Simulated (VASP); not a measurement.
# LaGe3Ir (I4mm) in VASP: single point with PBEsol

Aim: the single point of LaGe3Ir with PBEsol.

Everything below comes from runs of VASP 6.6.1. Logs are shortened: lines on timing, memory, paths and dates and some standing lists are left out, and cuts for length are marked.

### 1 The cell of the first run

It takes space group I4mm (No. 107, tetragonal). Conventional cell: a = 4.416 Å, b = 4.416 Å, c = 10.034 Å, α = 90.00°, β = 90.00°, γ = 90.00°. Within 3.3 Å of Ge (site symmetry 2mm) lie 2 Ir at 2.45 Å and 6 Ge at 2.71 to 3.12 Å and 2 La at 3.24 Å. Ge (site symmetry 4mm) has 1 Ir at 2.39 Å and 4 Ge at 2.71 Å and 4 La at 3.22 Å within 3.3 Å. Ir (site symmetry 4mm) has 5 Ge at 2.39 to 2.45 Å within 3.2 Å. La (site symmetry 4mm) has 13 Ge at 3.22 to 4.22 Å and 5 Ir at 3.42 to 3.51 Å and 4 La at 4.42 Å within 4.5 Å.

### 2 Single point, PBEsol

File INCAR:

```
  PREC = Accurate
  ENCUT = 520
  EDIFF = 1E-6
  ISMEAR = 0
  SIGMA = 0.05
  LREAL = F
  LASPH = T
  NELM = 80
  ALGO = Normal
  ISIF = 2
  LWAVE = F
  LCHARG = F
  GGA = PS
  NBANDS = 39
```

File KPOINTS:

```
Automatic mesh
0
Gamma
  10 10 10
```

File POSCAR:

```
LaGe3Ir
1.0
   -2.2079680024      2.2079680024      5.0168624593
    2.2079680024     -2.2079680024      5.0168624593
    2.2079680024      2.2079680024     -5.0168624593
Ge Ir La
3 1 1
Direct
    0.3428841360      0.8428841360      0.5000000000
    0.8428841360      0.3428841360      0.5000000000
   -0.0003654698     -0.0003654698      0.0000000000
    0.2381842163      0.2381842163      0.0000000000
    0.5794504716      0.5794504716      0.0000000000
```

Potentials or basis: VASP PAW PBE potentials, release 64 (Ge_d, Ir, La).

The run is started by

```sh
> cat potpaw_PBE.64/Ge_d/POTCAR potpaw_PBE.64/Ir/POTCAR potpaw_PBE.64/La/POTCAR > POTCAR
> mpirun -np 1 vasp_std > vasp.out
```

OUTCAR:

```text
PREC = Accurate
   ENCUT = 520
   EDIFF = 1E-6
   ISMEAR = 0
   LREAL = F
   LASPH = T
   NELM = 80
   ISIF = 2
   GGA = PS

 ion  position               nearest neighbor table
   1  0.343  0.843  0.500-   4 2.45   4 2.45   3 2.71   3 2.71   5 3.24   5 3.24
   2  0.843  0.343  0.500-   4 2.45   4 2.45   3 2.71   3 2.71   5 3.24   5 3.24
   3  1.000  1.000  0.000-   4 2.39   2 2.71   1 2.71   2 2.71   1 2.71   5 3.22   5 3.22   5 3.22
                             5 3.22
   4  0.238  0.238  0.000-   3 2.39   1 2.45   2 2.45   1 2.45   2 2.45   5 3.42   5 3.51   5 3.51
                             5 3.51   5 3.51
   5  0.579  0.579  0.000-   3 3.22   3 3.22   3 3.22   3 3.22   2 3.24   1 3.24   2 3.24   1 3.24
                             4 3.42   4 3.51   4 3.51   4 3.51   4 3.51

  LATTYP: Found a body centered tetragonal cell.
 ALAT       =     4.4159360048
 C/A-ratio  =     2.2721626644

  Lattice vectors:

 A1 = (  -2.2079680024,   2.2079680024,   5.0168624593)
 A2 = (   2.2079680024,  -2.2079680024,   5.0168624593)
 A3 = (   2.2079680024,   2.2079680024,  -5.0168624593)

Analysis of symmetry for initial positions (statically):
=====================================================================
 Subroutine PRICEL returns:
 Original cell was already a primitive cell.

 Routine SETGRP: Setting up the symmetry group for a
 body centered tetragonal supercell.

 Subroutine GETGRP returns: Found  8 space group operations
 (whereof  8 operations were pure point group operations)
 out of a pool of 16 trial point group operations.

The static configuration has the point symmetry C_4v.

Analysis of symmetry for dynamics (positions and initial velocities):
=====================================================================
 Subroutine PRICEL returns:
 Original cell was already a primitive cell.

 Routine SETGRP: Setting up the symmetry group for a
 body centered tetragonal supercell.

 Subroutine GETGRP returns: Found  8 space group operations
 (whereof  8 operations were pure point group operations)
 out of a pool of 16 trial point group operations.

The dynamic configuration has the point symmetry C_4v.

 Subroutine INISYM returns: Found  8 space group operations
 (whereof  8 operations are pure point group operations),
 and found     1 'primitive' translations

----------------------------------------------------------------------------------------

                                     Primitive cell

  volume of cell :      97.8313

  direct lattice vectors                    reciprocal lattice vectors
    -2.207968002  2.207968002  5.016862459     0.000000000  0.226452557  0.099663884
     2.207968002 -2.207968002  5.016862459     0.226452557  0.000000000  0.099663884
     2.207968002  2.207968002 -5.016862459     0.226452557  0.226452557  0.000000000

  length of vectors
     5.909243127  5.909243127  5.909243127     0.247413925  0.247413925  0.320252277

  position of ions in fractional coordinates (direct lattice)
     0.342884136  0.842884136  0.500000000
     0.842884136  0.342884136  0.500000000
     0.999634530  0.999634530  0.000000000
     0.238184216  0.238184216  0.000000000
     0.579450472  0.579450472  0.000000000

  ion indices of the primitive-cell ions
   primitive index   ion index
                 1           1
                 2           2
                 3           3
                 4           4
                 5           5

----------------------------------------------------------------------------------------

 KPOINTS: Automatic mesh

Automatic generation of k-mesh.
 Grid dimensions read from file:
 generate k-points for:   10   10   10

 Generating k-lattice:

  Cartesian coordinates                     Fractional coordinates (reciprocal lattice)
     0.000000000  0.022645256  0.009966388     0.100000000  0.000000000  0.000000000
     0.022645256  0.000000000  0.009966388     0.000000000  0.100000000  0.000000000
     0.022645256  0.022645256  0.000000000     0.000000000  0.000000000  0.100000000

  Length of vectors
     0.024741393  0.024741393  0.032025228

  Shift w.r.t. Gamma in fractional coordinates (k-lattice)
     0.000000000  0.000000000  0.000000000

 Subroutine IBZKPT returns following result:
 ===========================================

 Found    102 irreducible k-points:

 Following reciprocal coordinates:
            Coordinates               Weight
  0.000000  0.000000  0.000000      1.000000
  0.100000 -0.000000  0.000000      8.000000
  0.200000 -0.000000  0.000000      8.000000
  0.300000  0.000000 -0.000000      8.000000
  0.400000  0.000000 -0.000000      8.000000
  0.500000  0.000000  0.000000      4.000000
[... 16 lines left out ...]
  0.300000  0.300000 -0.000000      8.000000
  0.400000  0.300000  0.000000     16.000000
 [... further k-points ...]
   k-points           NKPTS =    102   k-points in BZ     NKDIM =    102   number of bands    NBANDS=     39
   number of dos      NEDOS =    301   number of ions     NIONS =      5
   total plane-waves  NPLWV = 110592
   dimension x,y,z NGX =    48 NGY =   48 NGZ =   48
   dimension x,y,z NGXF=    96 NGYF=   96 NGZF=   96
   ions per type =               3   1   1
   NGX,Y,Z   is equivalent  to a cutoff of  13.50, 13.50, 13.50 a.u.
   NGXF,Y,Z  is equivalent  to a cutoff of  27.01, 27.01, 27.01 a.u.
 SYSTEM =  unknown system
   PREC   = accura    normal or accurate (medium, high low for compatibility)
   ISTART =      0    job   : 0-new  1-cont  2-samecut
   ICHARG =      2    charge: 1-file 2-atom 10-const
   ISPIN  =      1    spin polarized calculation?
   LNONCOLLINEAR =      F non collinear calculations
   LSORBIT =      F    spin-orbit coupling
   LASPH  =      T    aspherical Exc in radial PAW
   ENCUT  =  520.0 eV  38.22 Ry    6.18 a.u.  10.99 10.99 10.99*2*pi/ulx,y,z
   NELM   =     80;   NELMIN=  2; NELMDL= -5     # of ELM steps
   EDIFF  = 0.1E-05   stopping-criterion for ELM
   LREAL  =      F    real-space projection
[... 7 lines left out ...]
   TEBEG  =    0.0;   TEEND  =   0.0 temperature during run
   PSTRESS=    0.0 pullay stress
   NELECT =      62.0000    total number of electrons
   NUPDOWN=      -1.0000    fix difference up-down
   EMIN   =  10.00;   EMAX   =-10.00  energy-range for DOS
   EFERMI =   0.00;   METHOD = LEGACY
   ISMEAR =     0;   SIGMA  =   0.05  broadening in eV -4-tet -1-fermi 0-gaus
   EFERMI_NEDOS =   21; number of points for ismear=-14 and -15
   IALGO  =     38    algorithm
   IMIX   =      4    mixing-type and parameters
     AMIX     =   0.40;   BMIX     =  1.00
     AMIX_MAG =   1.60;   BMIX_MAG =  1.00
  volume/ion in A,a.u.               =      19.57       132.04
  Fermi-wavevector in a.u.,A,eV,Ry     =   1.406197  2.657327 26.904022  1.977390
  Thomas-Fermi vector in A             =   2.528582
   LORBIT       =      0    0 simple, 1 ext, 2 COOP (PROOUT), +10 PAW based schemes
   GGA     = PS    functional components
   LHFCALC =     F    Hartree Fock is set to
   AEXX    =    0.0000 exact exchange contribution
   IVDW    =     0    specifies the selected vdW correction
   LEPSILON=     F    determine dielectric tensor
   LRPA    =     F    only Hartree local field effects (RPA)
 non-spin polarized calculation
 Gauss-broadening in eV      SIGMA  =   0.05
  energy-cutoff  :      520.00
  volume of cell :       97.83
 maximum number of plane-waves:      2664
 NGX is ok and might be reduce to    48
   NGX = 21   NGY = 21   NGZ = 21

 number of electron      61.9999998 magnetization

 Free energy of the ion-electron system (eV)
  ---------------------------------------------------
  ext. energy  EPLUGINS =         0.00000000
  ---------------------------------------------------
  free energy    TOTEN  =       -33.83700492 eV

  energy without entropy =      -33.83523798  energy(sigma->0) =      -33.83612145

 E-fermi :   8.4456     XC(G=0): -11.6397

 val. band max:        8.4352293872   @ k =   0.3000   0.1000  -0.0000
 cond. band min:       8.4746456356   @ k =   0.4000   0.0000  -0.0000
 fundamental gap:      0.0394162484
 Fermi energy:         8.4455697014

 k-point     1 :       0.0000    0.0000    0.0000
  band No.  band energies     occupation
      1     -24.2758      2.00000
      2     -16.2200      2.00000
      3     -16.2039      2.00000
      4     -16.1801      2.00000
      5     -16.1801      2.00000
      6     -16.1768      2.00000
[... 31 lines left out ...]
     38      10.6491      0.00000
     39      10.6825      0.00000

 k-point     2 :       0.1000   -0.0000    0.0000
  band No.  band energies     occupation
      1     -24.2747      2.00000
      2     -16.2192      2.00000
      3     -16.2013      2.00000
      4     -16.1800      2.00000
      5     -16.1800      2.00000
      6     -16.1776      2.00000
[... 31 lines left out ...]
     38      10.6578      0.00000
     39      10.6882      0.00000

 k-point     3 :       0.2000   -0.0000    0.0000
  band No.  band energies     occupation
      1     -24.2717      2.00000
      2     -16.2168      2.00000
      3     -16.1937      2.00000
      4     -16.1816      2.00000
      5     -16.1796      2.00000
      6     -16.1777      2.00000
[... 31 lines left out ...]
     38      10.6668      0.00000
     39      10.7296      0.00000

 k-point     4 :       0.3000    0.0000   -0.0000
  band No.  band energies     occupation
      1     -24.2680      2.00000
      2     -16.2127      2.00000
      3     -16.1861      2.00000
      4     -16.1834      2.00000
      5     -16.1775      2.00000
      6     -16.1766      2.00000
[... 31 lines left out ...]
     38      10.6465      0.00000
     39      10.7542      0.00000
[... 754 lines left out ...]
     38      10.6743      0.00000
     39      10.7588      0.00000

 k-point    23 :       0.3000    0.3000   -0.0000
  band No.  band energies     occupation
      1     -24.2610      2.00000
      2     -16.2109      2.00000
      3     -16.1942      2.00000
      4     -16.1773      2.00000
      5     -16.1753      2.00000
      6     -16.1678      2.00000
[... 31 lines left out ...]
     38      10.6420      0.00000
     39      10.8137      0.00000

 k-point    24 :       0.4000    0.3000    0.0000
  band No.  band energies     occupation
      1     -24.2584      2.00000
      2     -16.2078      2.00000
      3     -16.1985      2.00000
      4     -16.1772      2.00000
      5     -16.1751      2.00000
      6     -16.1592      2.00000
[... 31 lines left out ...]
     38      10.6485      0.00000
     39      10.8251      0.00000

 [... further k-points ...]

------------------------ aborting loop because EDIFF is reached ----------------------------------------

  FORCE on cell =-STRESS in cart. coord.  units (eV):
  Direction    XX          YY          ZZ          XY          YZ          ZX
  --------------------------------------------------------------------------------------
  -------------------------------------------------------------------------------------
  Total        0.0597438      0.0597438      0.0471289      0.0000000      0.0000000      0.0000000
  in kB        0.9784201      0.9784201      0.7718277      0.0000000      0.0000000      0.0000000
  external PRESSURE =       0.9095560 kB  Pullay stress =       0.0000000 kB

 VOLUME and BASIS-vectors are now :
 -----------------------------------------------------------------------------
  energy-cutoff  :      520.00
  volume of cell :       97.83
      direct lattice vectors                 reciprocal lattice vectors
    -2.207968002  2.207968002  5.016862459     0.000000000  0.226452557  0.099663884
     2.207968002 -2.207968002  5.016862459     0.226452557  0.000000000  0.099663884
     2.207968002  2.207968002 -5.016862459     0.226452557  0.226452557  0.000000000

 POSITION                                       TOTAL-FORCE (eV/Angst)
 -----------------------------------------------------------------------------------
      2.20797     -0.00000      3.44041        -0.000000      0.000000      0.009232
     -0.00000      2.20797      3.44041         0.000000     -0.000000      0.009232
      0.00000      0.00000     10.03006         0.000000      0.000000     -0.003879
      0.00000      0.00000      2.38987        -0.000000     -0.000000     -0.017920
      0.00000      0.00000      5.81405         0.000000      0.000000      0.003335
 -----------------------------------------------------------------------------------
    total drift:                                0.000001      0.000001      0.000133

  FREE ENERGIE OF THE ION-ELECTRON SYSTEM (eV)
  ---------------------------------------------------
  free  energy   TOTEN  =       -33.8370049189 eV

  energy  without entropy=      -33.8352379759  energy(sigma->0) =      -33.83612145
```

Wall time 15 min (1 thread of AMD EPYC 7R43 (Zen 3), shared host); peak memory 0.58 GiB.

Results:

```
Free energy            : -33.8370 eV
Pressure               : 0.1 GPa
Largest force          : 0.018 eV/Å
Band gap on the k mesh : zero (bands 31 and 32 overlap by 1.67 eV)
```

Forces in eV/Å, atoms in the order of the input:
```
Ge   0.000  0.000  0.009
Ge   0.000  0.000  0.009
Ge   0.000  0.000 -0.004
Ir   0.000  0.000 -0.018
La   0.000  0.000  0.003
```

Caveat: the PAW data sets were made with another functional, which shifts forces and pressure a little; spin-orbit coupling is left out, which moves the levels of the heavy elements.
